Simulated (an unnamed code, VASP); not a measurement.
## CuO in two plane-wave programs

Aim: how closely do two programs agree when they are given the same cell, functional and k mesh? The two relaxations start from unlike cells of this crystal (the structure described is the unnamed code's start), so only their ends are compared.

Program: the unnamed code. Level of theory: plane waves, with VASP 6.6.1 beside it; PBE with D4. Results are calculated unless marked as measured.

**1. Starting point**

It takes space group C2/c (No. 15, monoclinic). Conventional cell: a = 4.649 Å, b = 3.438 Å, c = 5.187 Å, α = 90.00°, β = 98.64°, γ = 90.00°. Cu has 4 O at 1.95 to 1.97 Å nearest. Nearest to O lie 4 Cu at 1.95 to 1.97 Å. Farther neighbours and most contacts between anions are not listed.

As a file:

```xyz
4
Lattice="2.3245 -1.7191 0.0000 2.3245 1.7191 0.0000 -0.7792 0.0000 5.1281" Properties=species:S:1:pos:R:3 pbc="T T T"
Cu    1.1623    0.8596    0.0000
Cu    3.0971    0.8596    2.5641
O     2.1297   -0.2854    1.2820
O     1.7401    0.2854    3.8461
```

**2. VASP: relaxation of cell and atoms, PBE with D4**

The relaxed volume is the usual yardstick between codes: in a stiff, nearly cubic crystal its relative difference is about their pressure difference at one cell divided by the bulk modulus.

Lines of VASP's logs that name or quote its potential files are left out.

INCAR

```
SYSTEM = CuO
PREC = Accurate
ENCUT = 600
EDIFF = 1E-07
NELM = 200
ISMEAR = -1
SIGMA = 0.05
LREAL = .FALSE.
ALGO = Normal
GGA = PE
IVDW = 13
NBANDS = 25
ISPIN = 2
MAGMOM = -0 -0 -0 -0
LASPH = .TRUE.
LMAXMIX = 4
LORBIT = 11
LWAVE = .FALSE.
LCHARG = .FALSE.
ISIF = 3
IBRION = 2
NSW = 80
EDIFFG = -0.005
GGA_COMPAT = .FALSE.
NELMIN = 4
KPAR = 2
```

POSCAR

```
CuO
1.0
    2.1074468281     -2.0047160322      0.1394837543
    2.1074468281      2.0047160322      0.1394837543
   -0.3899601625      0.0000000000      5.1396330848
Cu O
2 2
Direct
    0.0000000000      0.5000000000      0.0000000000
    0.4999999837      0.9999999837      0.4999999025
    0.5027701340      0.4972298497      0.2499999512
    0.4972298333      0.5027701176      0.7499998537
```

KPOINTS

```
Automatic mesh
0
Gamma
10 10 5
0 0 0
```

PAW data sets: Cu and O (PBE family, release 64).

Command:

```sh
$ mpirun -np 2 vasp_std
```

Numbers of over 12 decimals in the logs are rounded to 6 here.

The log of the run:

```text
[banner, memory and clock lines left out]
running    2 mpi-ranks, on    1 nodes
 distrk:  each k-point on    1 cores,    2 groups
 distr:  one band on    1 cores,    1 groups

 POSCAR found type information on POSCAR CuO
 POSCAR found :  2 types and       4 ions
 LDA part: xc-table for (Slater+PW92), standard interpolation
 POSCAR, INCAR and KPOINTS ok, starting setup
 FFT: planning ... GRIDC
 FFT: planning ... GRID_SOFT
 FFT: planning ... GRID
 WAVECAR not read
 entering main loop
       N       E                     dE             d eps       ncg     rms          rms(c)
DAV:   1     0.316844801756E+03    0.31684E+03   -0.17883E+04 14852   0.235E+03
DAV:   2     0.166591680012E+02   -0.30019E+03   -0.27531E+03 14327   0.417E+02
DAV:   3    -0.245181733673E+02   -0.41177E+02   -0.38939E+02 17713   0.169E+02
DAV:   4    -0.260162634164E+02   -0.14981E+01   -0.14887E+01 17834   0.338E+01
DAV:   5    -0.260438301681E+02   -0.27567E-01   -0.27549E-01 18226   0.409E+00    0.178E+01
DAV:   6    -0.234621251692E+02    0.25817E+01   -0.38469E+01 20198   0.156E+02    0.137E+01
DAV:   7    -0.196468511050E+02    0.38153E+01   -0.10635E+01 17328   0.118E+02    0.257E+00
DAV:   8    -0.197614970078E+02   -0.11465E+00   -0.15572E+00 14738   0.837E+00    0.165E+00
DAV:   9    -0.197289030230E+02    0.32594E-01   -0.60483E-02 22467   0.677E+00    0.617E-01
DAV:  10    -0.197226752256E+02    0.62278E-02   -0.15058E-02 21369   0.213E+00    0.387E-01
DAV:  11    -0.197216248760E+02    0.10503E-02   -0.83395E-03 21600   0.936E-01    0.570E-02
DAV:  12    -0.197216412909E+02   -0.16415E-04   -0.44521E-04 20715   0.242E-01    0.366E-02
DAV:  13    -0.197217013352E+02   -0.60044E-04   -0.62515E-05 20584   0.116E-01    0.165E-02
DAV:  14    -0.197216985998E+02    0.27353E-05   -0.53221E-06 22507   0.659E-02    0.888E-03
DAV:  15    -0.197216979447E+02    0.65515E-06   -0.89522E-07 20479   0.268E-02    0.588E-03
DAV:  16    -0.197216977688E+02    0.17593E-06   -0.20671E-06 21640   0.133E-02    0.381E-04
DAV:  17    -0.197216977837E+02   -0.14923E-07   -0.57668E-08  9707   0.272E-03
   1 F= -.20908689E+02 E0= -.20898180E+02  d E =-.209087E+02  mag=    -0.0000
[... from here on, the cycles between the ionic steps are left out ...]
   2 F= -.20908837E+02 E0= -.20898333E+02  d E =-.148253E-03  mag=    -0.0000
   3 F= -.20908929E+02 E0= -.20898435E+02  d E =-.240910E-03  mag=    -0.0000
   8 F= -.20909567E+02 E0= -.20899123E+02  d E =-.181639E-03  mag=    -0.0000
   9 F= -.20909989E+02 E0= -.20899535E+02  d E =-.604566E-03  mag=    -0.0000
  10 F= -.20910300E+02 E0= -.20899829E+02  d E =-.915297E-03  mag=     0.0000
  11 F= -.20910471E+02 E0= -.20899988E+02  d E =-.170644E-03  mag=     0.0000
  12 F= -.20910516E+02 E0= -.20900015E+02  d E =-.215820E-03  mag=    -0.0000
  13 F= -.20910535E+02 E0= -.20900039E+02  d E =-.235131E-03  mag=    -0.0000
  14 F= -.20910617E+02 E0= -.20900120E+02  d E =-.820254E-04  mag=    -0.0000
  15 F= -.20910703E+02 E0= -.20900206E+02  d E =-.168060E-03  mag=     0.0000
  16 F= -.20910704E+02 E0= -.20900206E+02  d E =-.168555E-03  mag=     0.0000
 curvature:  -2.48 expect dE=-0.383E-04 dE for cont linesearch -0.237E-08
 trial: gam= 0.04933 g(F)=  0.205E-05 g(S)=  0.134E-04 ort =-0.739E-06 (trialstep = 0.735E+00)
 search vector abs. value=  0.168E-04
 bond charge predicted
       N       E                     dE             d eps       ncg     rms          rms(c)
DAV:   1    -0.197260527767E+02    0.14624E-03   -0.11177E-03 21150   0.377E-01    0.397E-02
DAV:   2    -0.197260386790E+02    0.14098E-04   -0.75839E-05 18955   0.248E-01    0.209E-02
DAV:   3    -0.197260334876E+02    0.51914E-05   -0.17026E-05 19870   0.152E-01    0.141E-02
DAV:   4    -0.197260306553E+02    0.28322E-05   -0.33768E-06 21411   0.587E-02    0.335E-03
DAV:   5    -0.197260305657E+02    0.89615E-07   -0.82288E-07 21450   0.978E-03
  17 F= -.20910714E+02 E0= -.20900220E+02  d E =-.970076E-05  mag=     0.0000
 trial-energy change:   -0.000010  1 .order   -0.000009   -0.000011   -0.000006
 step:   1.0210(harm=  1.5022)  dis= 0.00019  next Energy=   -20.910715 (dE=-0.109E-04)
 reached required accuracy - stopping structural energy minimisation
```

OUTCAR, selected parts (step 2):

```text
ion  position               nearest neighbor table
   1  0.000  0.500  0.000-   3 1.94   4 1.94   3 1.95   4 1.95
   2  0.500  1.000  0.500-   4 1.94   3 1.94   4 1.95   3 1.95
   3  0.503  0.497  0.250-   1 1.94   2 1.94   1 1.95   2 1.95
   4  0.497  0.503  0.750-   2 1.94   1 1.94   2 1.95   1 1.95

  LATTYP: Found a base centered monoclinic cell.
 ALAT       =     4.2241154582
 B/A-ratio  =     0.9491767221
 C/A-ratio  =     1.2202331256
 COS(beta)  =    -0.0096381695

 Subroutine GETGRP returns: Found  4 space group operations
 (whereof  2 operations were pure point group operations)

The static configuration has the point symmetry S_2 .
 The point group associated with its full space group is C_2h.

 Found    141 irreducible k-points:

   k-points           NKPTS =    141   k-points in BZ     NKDIM =    141   number of bands    NBANDS=     25

   dimension x,y,z NGX =    24 NGY =   24 NGZ =   42
   dimension x,y,z NGXF=    48 NGYF=   48 NGZF=   84

   ENCUT  =  600.0 eV  44.10 Ry    6.64 a.u.   5.82  5.82 10.29*2*pi/ulx,y,z

   NELECT =      34.0000    total number of electrons

 k-points in reciprocal lattice and weights: Automatic mesh
   0.00000000  0.00000000  0.00000000       0.002
   0.10000000  0.00000000  0.00000000       0.008
   0.20000000  0.00000000  0.00000000       0.008
   0.30000000  0.00000000  0.00000000       0.008
   0.40000000 -0.00000000  0.00000000       0.008
   0.50000000 -0.00000000  0.00000000       0.004
   0.10000000  0.10000000  0.00000000       0.004
   0.20000000  0.10000000 -0.00000000       0.008
   0.30000000  0.10000000  0.00000000       0.008
[...]
-0.10000000 -0.20000000  0.40000000       0.008
  -0.10000000 -0.10000000  0.40000000       0.004

 average (electrostatic) potential at core
       1 -66.4338       2 -66.4339       3 -71.0883       4 -71.0883

 E-fermi :   5.0303

 spin component 1
 k-point     1 :       0.0000    0.0000    0.0000
  band No.  band energies     occupation
    ...
     12       2.6049      1.00000
     13       2.6060      1.00000
     14       2.6326      1.00000
     15       2.7211      1.00000
     16       3.0768      1.00000
     17       5.7200      0.00000
     18       5.7237      0.00000
     19       6.4977      0.00000
     20      11.1910      0.00000
     21      12.3782      0.00000
    ...

 k-point     2 :       0.1000    0.0000    0.0000
  band No.  band energies     occupation
    ...
     12       2.6039      1.00000
     13       2.6278      1.00000
     14       2.7785      1.00000
     15       2.8090      1.00000
     16       3.1095      1.00000
     17       5.5569      0.00003
     18       5.7027      0.00000
     19       6.8329      0.00000
     20      11.5590      0.00000
     21      12.1036      0.00000
    ...

 k-point     3 :       0.2000    0.0000    0.0000
  band No.  band energies     occupation
    ...
     12       2.5664      1.00000
     13       2.5992      1.00000
     14       2.9840      1.00000
     15       3.0405      1.00000
     16       3.1412      1.00000
     17       5.2831      0.00633
     18       5.6515      0.00000
     19       7.6244      0.00000
     20      11.3301      0.00000
     21      12.4851      0.00000
    ...

 k-point     4 :       0.3000    0.0000    0.0000
  band No.  band energies     occupation
    ...
     12       2.5917      1.00000
     13       2.6406      1.00000
     14       3.0989      1.00000
     15       3.1706      1.00000
     16       3.2854      1.00000
     17       5.1803      0.04741
     18       5.5863      0.00001
     19       8.5498      0.00000
     20      10.3382      0.00000
     21      13.7075      0.00000
    ...

 k-point     5 :       0.4000   -0.0000    0.0000
  band No.  band energies     occupation
    ...
     12       2.5843      1.00000
     13       2.7639      1.00000
     14       3.1213      1.00000
     15       3.3250      1.00000
     16       3.4638      1.00000
     17       5.2289      0.01849
     18       5.5319      0.00004
     19       8.9354      0.00000
     20      10.1280      0.00000
     21      12.7951      0.00000
    ...

 k-point     6 :       0.5000   -0.0000    0.0000
  band No.  band energies     occupation
    ...
     12       2.5810      1.00000
     13       2.7463      1.00000
     14       3.1185      1.00000
     15       3.4466      1.00000
     16       3.5289      1.00000
     17       5.2691      0.00836
     18       5.5106      0.00007
     19       8.6983      0.00000
     20      10.9831      0.00000
     21      11.5966      0.00000
    ...

  DFT-D4 for vdW energy calculation

  Edisp (eV):   -1.18468

  Total       0.00538     0.01391    -0.01080     0.00000     0.00000    -0.00086
  in kB       0.19712     0.50957    -0.39557     0.00000     0.00000    -0.03134
  external pressure =        0.10 kB  Pullay stress =        0.00 kB

  energy-cutoff  :      600.00
  volume of cell :       43.74
      direct lattice vectors                 reciprocal lattice vectors
     2.054208003 -2.062197976  0.142208911     0.242184530 -0.242459747  0.017598052
     2.054208003  2.062197976  0.142208911     0.242184530  0.242459747  0.017598052
    -0.373295315  0.000000000  5.137293125    -0.013408150  0.000000000  0.193680753

 POSITION                                       TOTAL-FORCE (eV/Angst)
 -----------------------------------------------------------------------------------
      1.02710      1.03110      0.07110         0.000000     -0.000000     -0.000000
      2.89466      1.03110      2.78196         0.000000     -0.000000     -0.000000
      1.96088     -0.00468      1.42653        -0.000000      0.003622     -0.000000
      1.77424      0.00468      3.99518         0.000000     -0.003622      0.000000
 -----------------------------------------------------------------------------------
    total drift:                                0.000096     -0.000165      0.001056

  FREE ENERGIE OF THE ION-ELECTRON SYSTEM (eV)
  ---------------------------------------------------
  free  energy   TOTEN  =       -20.9107135849 eV

  energy  without entropy=      -20.8897269366  energy(sigma->0) =      -20.90022026

 reached required accuracy - stopping structural energy minimisation

 total charge
# of ion       s       p       d       tot
------------------------------------------
    1        0.395   0.397   9.125   9.917
    2        0.395   0.397   9.125   9.917
    3        1.574   3.386   0.000   4.960
    4        1.574   3.386   0.000   4.960
--------------------------------------------------
tot          3.937   7.566  18.250  29.753

 magnetization (x)
# of ion       s       p       d       tot
------------------------------------------
    1        0.000  -0.000   0.000   0.000
    2        0.000  -0.000   0.000   0.000
    3        0.000   0.000   0.000   0.000
    4        0.000   0.000   0.000   0.000
--------------------------------------------------
tot          0.000   0.000   0.000   0.000

[... 1 further part left out ...]
```

CONTCAR:

```
CuO
   1.00000000000000
     2.0542080033982568   -2.0621979760135170    0.1422089114133444
     2.0542080033982568    2.0621979760135170    0.1422089114133444
    -0.3732953150923796    0.0000000000000000    5.1372931246511913
  Cu              O
     2     2
Direct
     0.0000000000000000    0.5000000000000000    0.0000000000000000
     0.4999999837000004    0.9999999837000004    0.4999999025000008
     0.5011338530683987    0.4988661306316017    0.2499999512000031
     0.4988661142316004    0.5011338366683974    0.7499998536999968
```

This run allows spin, but its moments start at zero, where symmetry between the spins tends to hold them, although Cu can carry a moment. Oxides and halides of Cu are often magnetic insulators, and a metal at this level, without U or exact exchange, may be an artefact.

[end of part 1 of 2]

[Lines on the potential files, build, host, timing and source positions are cut from VASP's logs without a mark.]

[Logs are printed without paths, hosts, clocks, repeated set-up lines and the standing remarks that a program may print on its own settings, such as how far it seeks lower states.]

[Hosts, paths, dates, database ids (printed as entryN), source tags and the programs' standing remarks are cut or masked in the printed files.]

[VASP runs that did not converge can be left out without a line of their own.]
